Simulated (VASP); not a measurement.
Write the native input for VASP 6.6.1 that does the following.

- Task: relaxation of cell and atoms
- Functional: PBEsol
- Potentials or basis: VASP PAW PBE potentials, release 64 (In_d, Au)
- Cutoff: 600 eV
- k mesh: 10 × 10 × 10
- Occupations: methfessel-paxton, width 0.1 eV
- Spin: no spin polarisation
- Further INCAR settings: ALGO = Normal; EDIFF = 1e-06; IBRION = 2; EDIFFG = -0.01; NSW = 90; ISIF = 3

The structure of In2Au lies in POSCAR:

```
In2Au
1.0
    0.0000000000      3.2510000000      3.2510000000
    3.2510000000      0.0000000000      3.2510000000
    3.2510000000      3.2510000000      0.0000000000
In Au
2 1
Direct
    0.2500000000      0.2500000000      0.2500000000
    0.7500000000      0.7500000000      0.7500000000
    0.0000000000      0.0000000000      0.0000000000
```

The input as run:

INCAR

```
SYSTEM = In2Au
ALGO = Normal ; EDIFF = 1E-6
EDIFFG = -0.01 ; ENCUT = 600
GGA = PS ; IBRION = 2
ISIF = 3 ; ISMEAR = 1
LASPH = .True. ; LCHARG = .False.
LREAL = .False. ; LWAVE = .False.
NELM = 80 ; NSW = 90
PREC = Accurate ; SIGMA = 0.1
```

KPOINTS

```
k-points
0
Gamma
  10 10 10
  0 0 0
```

Potentials or basis: VASP PAW PBE potentials, release 64 (In_d, Au).

The run is started by

```bash
$ cat potpaw_PBE.64/In_d/POTCAR potpaw_PBE.64/Au/POTCAR > POTCAR
$ mpirun -np 1 vasp_std > vasp.out
```

Results of the run:

- Relaxed volume: 23.23 Å³/atom
- Relaxed cell: a = 4.619 Å, b = 4.619 Å, c = 4.619 Å, α = 60.00°, β = 60.00°, γ = 60.00°
- Space group after relaxing (to 0.05 Å): Fm-3m (No. 225)
- Energy gained by relaxing: 1.0 meV/atom
- Ionic steps: 3
- Pressure after relaxing: 0.0 GPa
- Band gap on the k mesh: none (metal or under the smearing width)

Caveat: the PAW data sets were made with another functional, which shifts forces and pressure a little.

Wall time 2.3 min on 1 thread of Intel(R) Xeon(R) 6975P-C (Granite Rapids), on a shared host, peak memory 0.3 GiB.
